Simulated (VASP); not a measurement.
# Si (I4_1/amd) in VASP: notebook, part 2 of 2

VASP 6.6.1. Earlier steps stand in the parts before.

**5. Single point, PBE (18.49 Å³/atom)**

This run uses another cell than the first one, of 18.49 Å³/atom.

Input file INCAR:

```
PREC = Accurate
ENCUT = 520
EDIFF = 1E-6
ISMEAR = 0
SIGMA = 0.05
LREAL = F
LASPH = T
NELM = 100
ALGO = Normal
ISIF = 2
LWAVE = F
LCHARG = F
GGA = PE
NBANDS = 11
```

Input file KPOINTS:

```
Automatic mesh
0
Gamma
  10 10 10
```

Input file POSCAR:

```
Si
1.0
    0.0000000000      2.5497763603      2.8440205523
    2.5497763603      0.0000000000      2.8440205523
    2.5497763603      2.5497763603      0.0000000000
Si
2
Direct
    0.5000000000      0.5000000000      0.5000000000
    0.7500000000      0.7500000000      0.7500000000
```

Potentials or basis: VASP PAW PBE potentials, release 64 (Si).

Launch:

```bash
> cat potpaw_PBE.64/Si/POTCAR > POTCAR
> mpirun -np 1 vasp_std > vasp.out
```

OUTCAR:

```text
PREC = Accurate
   ENCUT = 520
   EDIFF = 1E-6
   ISMEAR = 0
   LREAL = F
   LASPH = T
   NELM = 100
   ISIF = 2
   GGA = PE

 ion  position               nearest neighbor table
   1  0.500  0.500  0.500-   2 2.30   2 2.30   2 2.30   2 2.30
   2  0.750  0.750  0.750-   1 2.30   1 2.30   1 2.30   1 2.30

  LATTYP: Found a body centered tetragonal cell.
 ALAT       =     3.6059283098
 C/A-ratio  =     1.5774138075

  Lattice vectors:

 A1 = (  -2.5497763603,   0.0000000000,   2.8440205523)
 A2 = (   2.5497763603,   0.0000000000,   2.8440205523)
 A3 = (   0.0000000000,   2.5497763603,  -2.8440205523)

Analysis of symmetry for initial positions (statically):
=====================================================================
 Subroutine PRICEL returns:
 Original cell was already a primitive cell.

 Routine SETGRP: Setting up the symmetry group for a
 body centered tetragonal supercell.

 Subroutine GETGRP returns: Found 16 space group operations
 (whereof  8 operations were pure point group operations)
 out of a pool of 16 trial point group operations.

The static configuration has the point symmetry D_2d.
 The point group associated with its full space group is D_4h.

Analysis of symmetry for dynamics (positions and initial velocities):
=====================================================================
 Subroutine PRICEL returns:
 Original cell was already a primitive cell.

 Routine SETGRP: Setting up the symmetry group for a
 body centered tetragonal supercell.

 Subroutine GETGRP returns: Found 16 space group operations
 (whereof  8 operations were pure point group operations)
 out of a pool of 16 trial point group operations.

The dynamic configuration has the point symmetry D_2d.
 The point group associated with its full space group is D_4h.

 Subroutine INISYM returns: Found 16 space group operations
 (whereof  8 operations are pure point group operations),
 and found     1 'primitive' translations

----------------------------------------------------------------------------------------

                                     Primitive cell

  volume of cell :      36.9800

  direct lattice vectors                    reciprocal lattice vectors
     0.000000000  2.549776360  2.844020552    -0.196095629  0.196095629  0.175807450
     2.549776360  0.000000000  2.844020552     0.196095629 -0.196095629  0.175807450
     2.549776360  2.549776360  0.000000000     0.196095629  0.196095629 -0.175807450

  length of vectors
     3.819661293  3.819661293  3.605928310     0.328352328  0.328352328  0.328352328

  position of ions in fractional coordinates (direct lattice)
     0.500000000  0.500000000  0.500000000
     0.750000000  0.750000000  0.750000000

  ion indices of the primitive-cell ions
   primitive index   ion index
                 1           1
                 2           2

----------------------------------------------------------------------------------------

 KPOINTS: Automatic mesh

Automatic generation of k-mesh.
 Grid dimensions read from file:
 generate k-points for:   10   10   10

 Generating k-lattice:

  Cartesian coordinates                     Fractional coordinates (reciprocal lattice)
    -0.019609563  0.019609563  0.017580745     0.100000000  0.000000000  0.000000000
     0.019609563 -0.019609563  0.017580745     0.000000000  0.100000000  0.000000000
     0.019609563  0.019609563 -0.017580745     0.000000000  0.000000000  0.100000000

  Length of vectors
     0.032835233  0.032835233  0.032835233

  Shift w.r.t. Gamma in fractional coordinates (k-lattice)
     0.000000000  0.000000000  0.000000000

 Subroutine IBZKPT returns following result:
 ===========================================

 Found    102 irreducible k-points:

 Following reciprocal coordinates:
            Coordinates               Weight
  0.000000  0.000000  0.000000      1.000000
  0.100000  0.000000  0.000000      8.000000
  0.200000  0.000000  0.000000      8.000000
  0.300000 -0.000000  0.000000      8.000000
  0.400000  0.000000  0.000000      8.000000
  0.500000  0.000000  0.000000      4.000000
[... 16 lines left out ...]
  0.300000  0.300000  0.000000      2.000000
  0.400000  0.300000  0.000000      8.000000
 [... further k-points ...]
   k-points           NKPTS =    102   k-points in BZ     NKDIM =    102   number of bands    NBANDS=     11
   number of dos      NEDOS =    301   number of ions     NIONS =      2
   total plane-waves  NPLWV =  21952
   dimension x,y,z NGX =    28 NGY =   28 NGZ =   28
   dimension x,y,z NGXF=    56 NGYF=   56 NGZF=   56
   ions per type =               2
   NGX,Y,Z   is equivalent  to a cutoff of  12.19, 12.19, 12.91 a.u.
   NGXF,Y,Z  is equivalent  to a cutoff of  24.37, 24.37, 25.82 a.u.
 SYSTEM =  unknown system
   PREC   = accura    normal or accurate (medium, high low for compatibility)
   ISTART =      0    job   : 0-new  1-cont  2-samecut
   ICHARG =      2    charge: 1-file 2-atom 10-const
   ISPIN  =      1    spin polarized calculation?
   LNONCOLLINEAR =      F non collinear calculations
   LSORBIT =      F    spin-orbit coupling
   LASPH  =      T    aspherical Exc in radial PAW
   ENCUT  =  520.0 eV  38.22 Ry    6.18 a.u.   7.10  7.10  6.70*2*pi/ulx,y,z
   NELM   =    100;   NELMIN=  2; NELMDL= -5     # of ELM steps
   EDIFF  = 0.1E-05   stopping-criterion for ELM
   LREAL  =      F    real-space projection
   EDIFFG = 0.1E-04   stopping-criterion for IOM
   NSW    =      0    number of steps for IOM
   IBRION =     -1    ionic relax: 0-MD 1-quasi-New 2-CG
   NFREE  =      0    steps in history (QN), initial steepest desc. (CG)
   ISIF   =      2    stress and relaxation
   ISYM   =      2    0-nonsym 1-usesym 2-fastsym
   POTIM  = 0.5000    time-step for ionic-motion
   TEBEG  =    0.0;   TEEND  =   0.0 temperature during run
   PSTRESS=    0.0 pullay stress
   NELECT =       8.0000    total number of electrons
   NUPDOWN=      -1.0000    fix difference up-down
   EMIN   =  10.00;   EMAX   =-10.00  energy-range for DOS
   EFERMI =   0.00;   METHOD = LEGACY
   ISMEAR =     0;   SIGMA  =   0.05  broadening in eV -4-tet -1-fermi 0-gaus
   EFERMI_NEDOS =   21; number of points for ismear=-14 and -15
   IALGO  =     38    algorithm
   IMIX   =      4    mixing-type and parameters
     AMIX     =   0.40;   BMIX     =  1.00
     AMIX_MAG =   1.60;   BMIX_MAG =  1.00
  volume/ion in A,a.u.               =      18.49       124.78
  Fermi-wavevector in a.u.,A,eV,Ry     =   0.982764  1.857154 13.140845  0.965825
  Thomas-Fermi vector in A             =   2.113871
   LORBIT       =      0    0 simple, 1 ext, 2 COOP (PROOUT), +10 PAW based schemes
   GGA     = PE    functional components
   LHFCALC =     F    Hartree Fock is set to
   AEXX    =    0.0000 exact exchange contribution
   IVDW    =     0    specifies the selected vdW correction
   LEPSILON=     F    determine dielectric tensor
   LRPA    =     F    only Hartree local field effects (RPA)
 non-spin polarized calculation
 Gauss-broadening in eV      SIGMA  =   0.05
  energy-cutoff  :      520.00
  volume of cell :       36.98
 maximum number of plane-waves:      1022
   NGX = 15   NGY = 15   NGZ = 13

 number of electron       7.9999999 magnetization

 Free energy of the ion-electron system (eV)
  ---------------------------------------------------
  ext. energy  EPLUGINS =         0.00000000
  ---------------------------------------------------
  free energy    TOTEN  =       -10.62723170 eV

  energy without entropy =      -10.62704717  energy(sigma->0) =      -10.62713943

 E-fermi :   6.9039     XC(G=0):  -9.7397

 val. band max:        6.8099219226   @ k =   0.1000   0.0000   0.0000
 cond. band min:       6.9182992061   @ k =  -0.1000   0.1000   0.0000
 fundamental gap:      0.1083772835
 Fermi energy:         6.9039046784

 k-point     1 :       0.0000    0.0000    0.0000
  band No.  band energies     occupation
      1      -5.8508      2.00000
      2       6.0733      2.00000
      3       6.9891      0.01593
      4       6.9891      0.01593
      5       9.2097      0.00000
      6       9.2097      0.00000
      7       9.5644      0.00000
      8      10.7159      0.00000
      9      13.4186      0.00000
     10      14.9663      0.00000
     11      15.5367      0.00000
[... 309 lines left out ...]
 k-point    24 :       0.4000    0.3000    0.0000
  band No.  band energies     occupation
      1      -3.7797      2.00000
      2       0.6268      2.00000
      3       3.9430      2.00000
      4       4.6497      2.00000
      5       8.2544      0.00000
      6       9.3347      0.00000
      7      13.7499      0.00000
      8      14.1298      0.00000
      9      17.6737      0.00000
     10      17.6974      0.00000
     11      19.0541      0.00000

 [... further k-points ...]
[... 5 lines left out ...]
  --------------------------------------------------------------------------------------
  -------------------------------------------------------------------------------------
  Total        3.3504853      3.3504853      0.5283717      0.0000000      0.0000000      0.0000000
  in kB      145.1614813    145.1614813     22.8919725      0.0000000      0.0000000      0.0000000
  external PRESSURE =     104.4049784 kB  Pullay stress =       0.0000000 kB

 VOLUME and BASIS-vectors are now :
 -----------------------------------------------------------------------------
  energy-cutoff  :      520.00
  volume of cell :       36.98
      direct lattice vectors                 reciprocal lattice vectors
     0.000000000  2.549776360  2.844020552    -0.196095629  0.196095629  0.175807450
     2.549776360  0.000000000  2.844020552     0.196095629 -0.196095629  0.175807450
     2.549776360  2.549776360  0.000000000     0.196095629  0.196095629 -0.175807450

 POSITION                                       TOTAL-FORCE (eV/Angst)
 -----------------------------------------------------------------------------------
      2.54978      2.54978      2.84402        -0.000000     -0.000000      0.000000
      3.82466      3.82466      4.26603         0.000000      0.000000      0.000000
 -----------------------------------------------------------------------------------
    total drift:                                0.000000      0.000000     -0.000000

  FREE ENERGIE OF THE ION-ELECTRON SYSTEM (eV)
  ---------------------------------------------------
  free  energy   TOTEN  =       -10.6272316971 eV

  energy  without entropy=      -10.6270471659  energy(sigma->0) =      -10.62713943
```

It took 47 s on 1 thread of Intel Xeon 6975P-C, shared host; peak memory 0.17 GiB.

Results:

```
Free energy            : -10.6272 eV
Pressure               : 10.4 GPa
Band gap on the k mesh : zero (bands 4 and 5 overlap by 0.19 eV)
```

Stress tensor (GPa, compression positive):
```
14.52  0.00  0.00
 0.00 14.52  0.00
 0.00  0.00  2.29
```

Levels at points of the mesh, in eV from the Fermi level:
```tsv
k point	band 2	band 3	band 4	band 5	band 6	band 7
(0.00, 0.00, 0.00)	-0.83	0.09	0.09	2.31	2.31	2.66
(0.50, 0.00, 0.00)	-7.59	-2.09	-0.88	1.04	3.21	3.56
(0.50, 0.50, 0.00)	-8.78	-2.66	-2.66	0.94	0.94	10.64
(0.50, 0.00, 0.50)	-8.06	-3.55	-3.55	0.03	0.03	9.25
```

Caveat: the cell stands under pressure; semilocal functionals underestimate gaps, so a narrow gap can read as zero.

**6. Single point, PBE (18.49 Å³/atom)**

This run uses another cell than the first one, of 18.49 Å³/atom.

Input file INCAR:

```
SYSTEM = Si
PREC     = Accurate       ! precision mode
ENCUT    = 520            ! plane-wave cutoff, eV
EDIFF    = 1E-6           ! SCF threshold, eV
ISMEAR   = 0              ! smearing method
SIGMA    = 0.05           ! smearing width, eV
LREAL    = .FALSE.        ! projectors in reciprocal space
LASPH    = .TRUE.         ! aspherical terms in the spheres
NELM     = 60             ! most SCF steps
ALGO     = Normal         ! electronic algorithm
ISIF     = 2              ! what is computed and relaxed
LWAVE    = .FALSE.        ! write WAVECAR
LCHARG   = .FALSE.        ! write CHGCAR
GGA      = PE             ! functional
NBANDS   = 11             ! bands
```

Input file KPOINTS:

```
regular mesh
0
G
  10 10 10
  0 0 0
```

Input file POSCAR:

```
Si
1.0
    0.0000000000      2.4886671661      2.9854051324
    2.4886671661      0.0000000000      2.9854051324
    2.4886671661      2.4886671661      0.0000000000
Si
2
Direct
    0.5000000000      0.5000000000      0.5000000000
    0.7500000000      0.7500000000      0.7500000000
```

Potentials or basis: VASP PAW PBE potentials, release 64 (Si).

Launch:

```bash
> cat potpaw_PBE.64/Si/POTCAR > POTCAR
> mpirun -np 1 vasp_std > vasp.out
```

Wall time 67 s (1 thread of Intel Xeon 6975P-C, shared host); peak memory 0.17 GiB.

The run converged. Its results:

```yaml
Free_energy: -10.4391 eV
Pressure: 9.2 GPa
Band_gap_on_the_k_mesh: zero (bands 4 and 5 overlap by 0.63 eV)
```

Stress tensor (GPa, compression positive):
```
16.38  0.00  0.00
 0.00 16.38  0.00
 0.00  0.00 -5.09
```

Levels at points of the mesh, in eV from the Fermi level:
```tsv
k point	band 1	band 2	band 3	band 4	band 5	band 6	band 7	band 8
(0.00, 0.00, 0.00)	-12.80	-1.36	0.31	0.31	2.30	2.30	2.86	3.13
(0.50, 0.00, 0.00)	-10.20	-7.62	-2.53	-0.44	0.36	3.62	3.88	7.87
(0.50, 0.50, 0.00)	-9.12	-9.12	-2.23	-2.23	1.34	1.34	10.33	10.33
(0.50, 0.00, 0.50)	-7.91	-7.91	-3.71	-3.71	-0.16	-0.16	8.20	8.20
```

Caveat: the cell stands under pressure; semilocal functionals underestimate gaps, so a narrow gap can read as zero.

**7. Summary**

| cell | gap on the mesh (eV) | pressure (GPa) |
| --- | --- | --- |
| a = 3.756, b = 3.756, c = 3.617 Å, angles 61.2, 61.2, 57.6°, 2 atoms | none | 14.5 |
| a = 3.666, b = 3.666, c = 3.797 Å, angles 58.8, 58.8, 62.4°, 2 atoms | none | 14.5 |
| a = 3.637, b = 3.637, c = 3.891 Å, angles 57.7, 57.7, 64.7°, 2 atoms | none | 13.3 |
| a = 3.820, b = 3.820, c = 3.606 Å, angles 61.8, 61.8, 56.3°, 2 atoms | none | 10.4 |
| a = 3.887, b = 3.887, c = 3.520 Å, angles 63.1, 63.1, 53.8°, 2 atoms | none | 9.2 |

Alike in all rows: task single point; level PBE; potentials or basis VASP PAW PBE potentials, release 64 (Si); no spin polarisation; k mesh 10 × 10 × 10; cutoff (eV) 520; smearing gaussian 0.05 eV.

Caveats: the cell stands under pressure; semilocal functionals underestimate gaps, so a narrow gap can read as zero (at least some runs).

Total energies depend on the potentials used, so only differences within one code and one set of settings carry meaning.
